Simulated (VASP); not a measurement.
# PbS (Galena) (Fm-3m) in VASP: further runs, part 2 of 3

VASP 6.6.1. The steps go on from the part before.

## (3) Xc cell, PW86R exchange with PBE correlation

POSCAR

```
PbS
1.0
    0.0000000000      2.9657500000      2.9657500000
    2.9657500000      0.0000000000      2.9657500000
    2.9657500000      2.9657500000      0.0000000000
Pb S
1 1
Direct
    0.0000000000      0.0000000000      0.0000000000
    0.5000000000      0.5000000000      0.5000000000
```

INCAR.step1

```
SYSTEM = PbS
ALGO     = Normal         ! electronic algorithm
EDIFF    = 1E-7           ! SCF threshold, eV
EDIFFG   = -0.005         ! ionic threshold
ENCUT    = 600            ! plane-wave cutoff, eV
GGA      = ML             ! functional
GGA_COMPAT= .False.      
IBRION   = 2              ! ionic algorithm
ISIF     = 3              ! what is computed and relaxed
ISMEAR   = 0              ! smearing method
LASPH    = .True.         ! aspherical terms in the spheres
LCHARG   = .False.        ! write CHGCAR
LREAL    = .False.        ! projectors in reciprocal space
LWAVE    = .False.        ! write WAVECAR
NELM     = 150            ! most SCF steps
NSW      = 60             ! ionic steps
PREC     = Accurate       ! precision mode
SIGMA    = 0.02           ! smearing width, eV
```

INCAR.step2

```
SYSTEM = PbS
ALGO     = Normal         ! electronic algorithm
EDIFF    = 1E-7           ! SCF threshold, eV
EDIFFG   = -0.005         ! ionic threshold
ENCUT    = 600            ! plane-wave cutoff, eV
GGA      = ML             ! functional
GGA_COMPAT= .False.      
IBRION   = 2              ! ionic algorithm
ISIF     = 3              ! what is computed and relaxed
ISMEAR   = 0              ! smearing method
LASPH    = .True.         ! aspherical terms in the spheres
LCHARG   = .False.        ! write CHGCAR
LREAL    = .False.        ! projectors in reciprocal space
LWAVE    = .False.        ! write WAVECAR
NELM     = 150            ! most SCF steps
NSW      = 40             ! ionic steps
PREC     = Accurate       ! precision mode
SIGMA    = 0.02           ! smearing width, eV
```

INCAR.step3

```
SYSTEM = PbS
ALGO     = Normal         ! electronic algorithm
EDIFF    = 1E-7           ! SCF threshold, eV
ENCUT    = 600            ! plane-wave cutoff, eV
GGA      = ML             ! functional
GGA_COMPAT= .False.      
ISIF     = 2              ! what is computed and relaxed
ISMEAR   = 0              ! smearing method
LASPH    = .True.         ! aspherical terms in the spheres
LCHARG   = .False.        ! write CHGCAR
LREAL    = .False.        ! projectors in reciprocal space
LWAVE    = .False.        ! write WAVECAR
NBANDS   = 17             ! bands
NELM     = 150            ! most SCF steps
PREC     = Accurate       ! precision mode
SIGMA    = 0.02           ! smearing width, eV
```

KPOINTS

```
k-points
0
Gamma
  6 6 6
```

KPOINTS_OPT

```
path GXWKGLUWLK,UX
8
line-mode
reciprocal
 0.0000000000  0.0000000000  0.0000000000  G
 0.5000000000  0.0000000000  0.5000000000  X

 0.5000000000  0.0000000000  0.5000000000  X
 0.5000000000  0.2500000000  0.7500000000  W

 0.5000000000  0.2500000000  0.7500000000  W
 0.3750000000  0.3750000000  0.7500000000  K

 0.3750000000  0.3750000000  0.7500000000  K
 0.0000000000  0.0000000000  0.0000000000  G

 0.0000000000  0.0000000000  0.0000000000  G
 0.5000000000  0.5000000000  0.5000000000  L

 0.5000000000  0.5000000000  0.5000000000  L
 0.6250000000  0.2500000000  0.6250000000  U

 0.6250000000  0.2500000000  0.6250000000  U
 0.5000000000  0.2500000000  0.7500000000  W

 0.5000000000  0.2500000000  0.7500000000  W
 0.5000000000  0.5000000000  0.5000000000  L

 0.5000000000  0.5000000000  0.5000000000  L
 0.3750000000  0.3750000000  0.7500000000  K

 0.6250000000  0.2500000000  0.6250000000  U
 0.5000000000  0.0000000000  0.5000000000  X
```

Potentials or basis: VASP PAW PBE potentials, release 64 (Pb_d, S).

The run is started by

```bash
cat potpaw_PBE.64/Pb_d/POTCAR potpaw_PBE.64/S/POTCAR > POTCAR
cp INCAR.step1 INCAR
cp POSCAR.step1 POSCAR
mpirun -np 1 vasp_std > vasp.out
cp CONTCAR POSCAR
rm WAVECAR CHG
cp INCAR.step2 INCAR
mpirun -np 1 vasp_std > vasp.out
cp CONTCAR POSCAR
rm WAVECAR CHG
cp INCAR.step3 INCAR
mpirun -np 1 vasp_std > vasp.out
```

OUTCAR:

```text
SYSTEM = PbS
   EDIFF = 1E-7
   ENCUT = 600
   GGA = ML
   ISIF = 2
   ISMEAR = 0
   LASPH = .True.
   LREAL = .False.
   NELM = 150
   PREC = Accurate

 ion  position               nearest neighbor table
   1  0.000  0.000  0.000-   2 3.05   2 3.05   2 3.05   2 3.05   2 3.05   2 3.05
   2  0.500  0.500  0.500-   1 3.05   1 3.05   1 3.05   1 3.05   1 3.05   1 3.05

  LATTYP: Found a face centered cubic cell.
 ALAT       =     6.1055704314

  Lattice vectors:

 A1 = (   0.0000000000,   3.0527852157,   3.0527852157)
 A2 = (   3.0527852157,   0.0000000000,   3.0527852157)
 A3 = (   3.0527852157,   3.0527852157,   0.0000000000)

Analysis of symmetry for initial positions (statically):
=====================================================================
 Subroutine PRICEL returns:
 Original cell was already a primitive cell.

 Routine SETGRP: Setting up the symmetry group for a
 face centered cubic supercell.

 Subroutine GETGRP returns: Found 48 space group operations
[... 9 lines left out ...]

 Routine SETGRP: Setting up the symmetry group for a
 face centered cubic supercell.

 Subroutine GETGRP returns: Found 48 space group operations
[... 11 lines left out ...]
                                     Primitive cell

  volume of cell :      56.9008

  direct lattice vectors                    reciprocal lattice vectors
     0.000000000  3.052785216  3.052785216    -0.163784860  0.163784860  0.163784860
     3.052785216  0.000000000  3.052785216     0.163784860 -0.163784860  0.163784860
     3.052785216  3.052785216  0.000000000     0.163784860  0.163784860 -0.163784860

  length of vectors
     4.317290255  4.317290255  4.317290255     0.283683700  0.283683700  0.283683700

  position of ions in fractional coordinates (direct lattice)
     0.000000000  0.000000000  0.000000000
     0.500000000  0.500000000  0.500000000

  ion indices of the primitive-cell ions
   primitive index   ion index
                 1           1
                 2           2

[... 85 lines left out ...]
  volume/ion in A,a.u.               =      28.45       191.99
  Fermi-wavevector in a.u.,A,eV,Ry     =   1.155346  2.183287 18.161376  1.334823
  Thomas-Fermi vector in A             =   2.291975
   LORBIT       =      0    0 simple, 1 ext, 2 COOP (PROOUT), +10 PAW based schemes
   GGA     = ML    functional components
   LHFCALC =     F    Hartree Fock is set to
   AEXX    =    0.0000 exact exchange contribution
   IVDW    =     0    specifies the selected vdW correction
   LEPSILON=     F    determine dielectric tensor
   LRPA    =     F    only Hartree local field effects (RPA)

   CSHIFT  =0.1000    complex shift for real part using Kramers Kronig

   OMEGAMAX=  -1.0    maximum frequency
 non-spin polarized calculation
 Gauss-broadening in eV      SIGMA  =   0.02
  energy-cutoff  :      600.00
  volume of cell :       56.90
 maximum number of plane-waves:      1917
 NGX is ok and might be reduce to    36
   NGX = 17   NGY = 17   NGZ = 17

 number of electron      20.0000001 magnetization

 Free energy of the ion-electron system (eV)
  ---------------------------------------------------
  ext. energy  EPLUGINS =         0.00000000
  ---------------------------------------------------
  free energy    TOTEN  =        -8.42715270 eV

  energy without entropy =       -8.42715270  energy(sigma->0) =       -8.42715270

 E-fermi :   4.8450     XC(G=0):  -9.1748

 val. band max:        4.7089711353   @ k =   0.5000   0.0000   0.0000
 cond. band min:       5.3542740178   @ k =   0.5000   0.0000   0.0000
 fundamental gap:      0.6453028825
 Fermi energy:         4.8450258379

 k-point     1 :       0.0000    0.0000    0.0000
  band No.  band energies     occupation
      1     -11.8551      2.00000
      2     -11.8551      2.00000
      3     -11.8551      2.00000
      4     -11.8422      2.00000
      5     -11.8422      2.00000
      6      -8.0850      2.00000
[... 297 lines left out ...]
      4     -11.8274      2.00000
      5     -11.8115      2.00000
      6      -6.7345      2.00000
[... 9 lines left out ...]
     16      16.4309      0.00000
     17      17.1272      0.00000

------------------------ aborting loop because EDIFF is reached ----------------------------------------

  FORCE on cell =-STRESS in cart. coord.  units (eV):
  Direction    XX          YY          ZZ          XY          YZ          ZX
  --------------------------------------------------------------------------------------
  -------------------------------------------------------------------------------------
  Total       -0.0030749     -0.0030749     -0.0030749      0.0000000     -0.0000000      0.0000000
  in kB       -0.0865820     -0.0865820     -0.0865820      0.0000000     -0.0000000      0.0000000
  external PRESSURE =      -0.0865820 kB  Pullay stress =       0.0000000 kB

 VOLUME and BASIS-vectors are now :
 -----------------------------------------------------------------------------
  energy-cutoff  :      600.00
  volume of cell :       56.90
      direct lattice vectors                 reciprocal lattice vectors
     0.000000000  3.052785216  3.052785216    -0.163784860  0.163784860  0.163784860
     3.052785216  0.000000000  3.052785216     0.163784860 -0.163784860  0.163784860
     3.052785216  3.052785216  0.000000000     0.163784860  0.163784860 -0.163784860

 POSITION                                       TOTAL-FORCE (eV/Angst)
 -----------------------------------------------------------------------------------
      0.00000      0.00000      0.00000         0.000000      0.000000     -0.000000
      3.05279      3.05279      3.05279        -0.000000      0.000000      0.000000
 -----------------------------------------------------------------------------------
    total drift:                                0.000000      0.000000      0.000000

  FREE ENERGIE OF THE ION-ELECTRON SYSTEM (eV)
  ---------------------------------------------------
  free  energy   TOTEN  =        -8.4271527042 eV

  energy  without entropy=       -8.4271527042  energy(sigma->0) =       -8.42715270
```

It took 1.9 min on 1 thread of Intel Xeon Platinum 8488C (Sapphire Rapids), shared host; peak memory 0.21 GiB.

Results:

```yaml
Free_energy: -8.4272 eV
Relaxed_volume: 28.45 Å³/atom
Relaxed_cell: a = 4.317 Å, b = 4.317 Å, c = 4.317 Å, α = 60.00°, β = 60.00°, γ = 60.00°
Space_group_after_relaxing_to_0.05_Å: Fm-3m (No. 225)
Pressure_after_relaxing: 0.0 GPa
Band_gap_on_the_k_mesh: 0.65 eV, direct
Band_gap_along_the_path: 0.65 eV, direct
```

Step by step:
| step | energy change (eV) | largest force (eV/Å) | pressure (GPa) | volume (Å³) |
| --- | --- | --- | --- | --- |
| 1 | 0.0000 | 0.0000 | 5.19 | 52.17 |
| 2 | -0.0608 | 0.0000 | -1.56 | 58.82 |
| 3 | -0.0706 | 0.0000 | 0.02 | 56.86 |

Final structure:
```cif
data_structure
_symmetry_space_group_name_H-M 'P 1'
_symmetry_Int_Tables_number 1
_cell_length_a 4.3173
_cell_length_b 4.3173
_cell_length_c 4.3173
_cell_angle_alpha 60.000
_cell_angle_beta 60.000
_cell_angle_gamma 60.000
_cell_volume 56.90
loop_
_atom_site_label
_atom_site_type_symbol
_atom_site_fract_x
_atom_site_fract_y
_atom_site_fract_z
_atom_site_occupancy
Pb1 Pb 0.00000 0.00000 0.00000 1
S1 S 0.50000 0.50000 0.50000 1
```

Levels at the corners of the path, in eV from the valence-band top:
| point | band 6 | band 7 | band 8 | band 9 | band 10 | band 11 | band 12 | band 13 | band 14 | band 15 |
| --- | --- | --- | --- | --- | --- | --- | --- | --- | --- | --- |
| Γ | -12.79 | -6.17 | -1.67 | -1.67 | -1.67 | 4.95 | 4.95 | 4.95 | 7.10 | 7.10 |
| X | -11.47 | -7.06 | -4.37 | -2.80 | -2.80 | 4.42 | 5.31 | 5.36 | 5.36 | 11.24 |
| X | -11.47 | -7.06 | -4.37 | -2.80 | -2.80 | 4.42 | 5.31 | 5.36 | 5.36 | 11.24 |
| W | -11.43 | -7.61 | -3.67 | -3.67 | -0.76 | 2.28 | 4.68 | 4.68 | 8.15 | 8.15 |
| W | -11.43 | -7.61 | -3.67 | -3.67 | -0.76 | 2.28 | 4.68 | 4.68 | 8.15 | 8.15 |
| K | -11.47 | -7.63 | -3.99 | -2.35 | -2.05 | 3.37 | 4.04 | 4.92 | 6.43 | 10.53 |
| K | -11.47 | -7.63 | -3.99 | -2.35 | -2.05 | 3.37 | 4.04 | 4.92 | 6.43 | 10.53 |
| Γ | -12.79 | -6.17 | -1.67 | -1.67 | -1.67 | 4.95 | 4.95 | 4.95 | 7.10 | 7.10 |
| Γ | -12.79 | -6.17 | -1.67 | -1.67 | -1.67 | 4.95 | 4.95 | 4.95 | 7.10 | 7.10 |
| L | -11.77 | -8.32 | -1.33 | -1.33 | 0.00 | 0.65 | 2.18 | 2.18 | 8.72 | 10.38 |
| L | -11.77 | -8.32 | -1.33 | -1.33 | 0.00 | 0.65 | 2.18 | 2.18 | 8.72 | 10.38 |
| U | -11.47 | -7.63 | -3.99 | -2.35 | -2.05 | 3.37 | 4.04 | 4.92 | 6.43 | 10.53 |
| U | -11.47 | -7.63 | -3.99 | -2.35 | -2.05 | 3.37 | 4.04 | 4.92 | 6.43 | 10.53 |
| W | -11.43 | -7.61 | -3.67 | -3.67 | -0.76 | 2.28 | 4.68 | 4.68 | 8.15 | 8.15 |
| W | -11.43 | -7.61 | -3.67 | -3.67 | -0.76 | 2.28 | 4.68 | 4.68 | 8.15 | 8.15 |
| L | -11.77 | -8.32 | -1.33 | -1.33 | 0.00 | 0.65 | 2.18 | 2.18 | 8.72 | 10.38 |
| L | -11.77 | -8.32 | -1.33 | -1.33 | 0.00 | 0.65 | 2.18 | 2.18 | 8.72 | 10.38 |
| K | -11.47 | -7.63 | -3.99 | -2.35 | -2.05 | 3.37 | 4.04 | 4.92 | 6.43 | 10.53 |
| U | -11.47 | -7.63 | -3.99 | -2.35 | -2.05 | 3.37 | 4.04 | 4.92 | 6.43 | 10.53 |
| X | -11.47 | -7.06 | -4.37 | -2.80 | -2.80 | 4.42 | 5.31 | 5.36 | 5.36 | 11.24 |

Caveat: the PAW data sets were made with another functional, which shifts forces and pressure a little; spin-orbit coupling is left out, which as a rule narrows the gap of such compounds by several tenths of an eV.

(Part 2 of 3 ends here.)
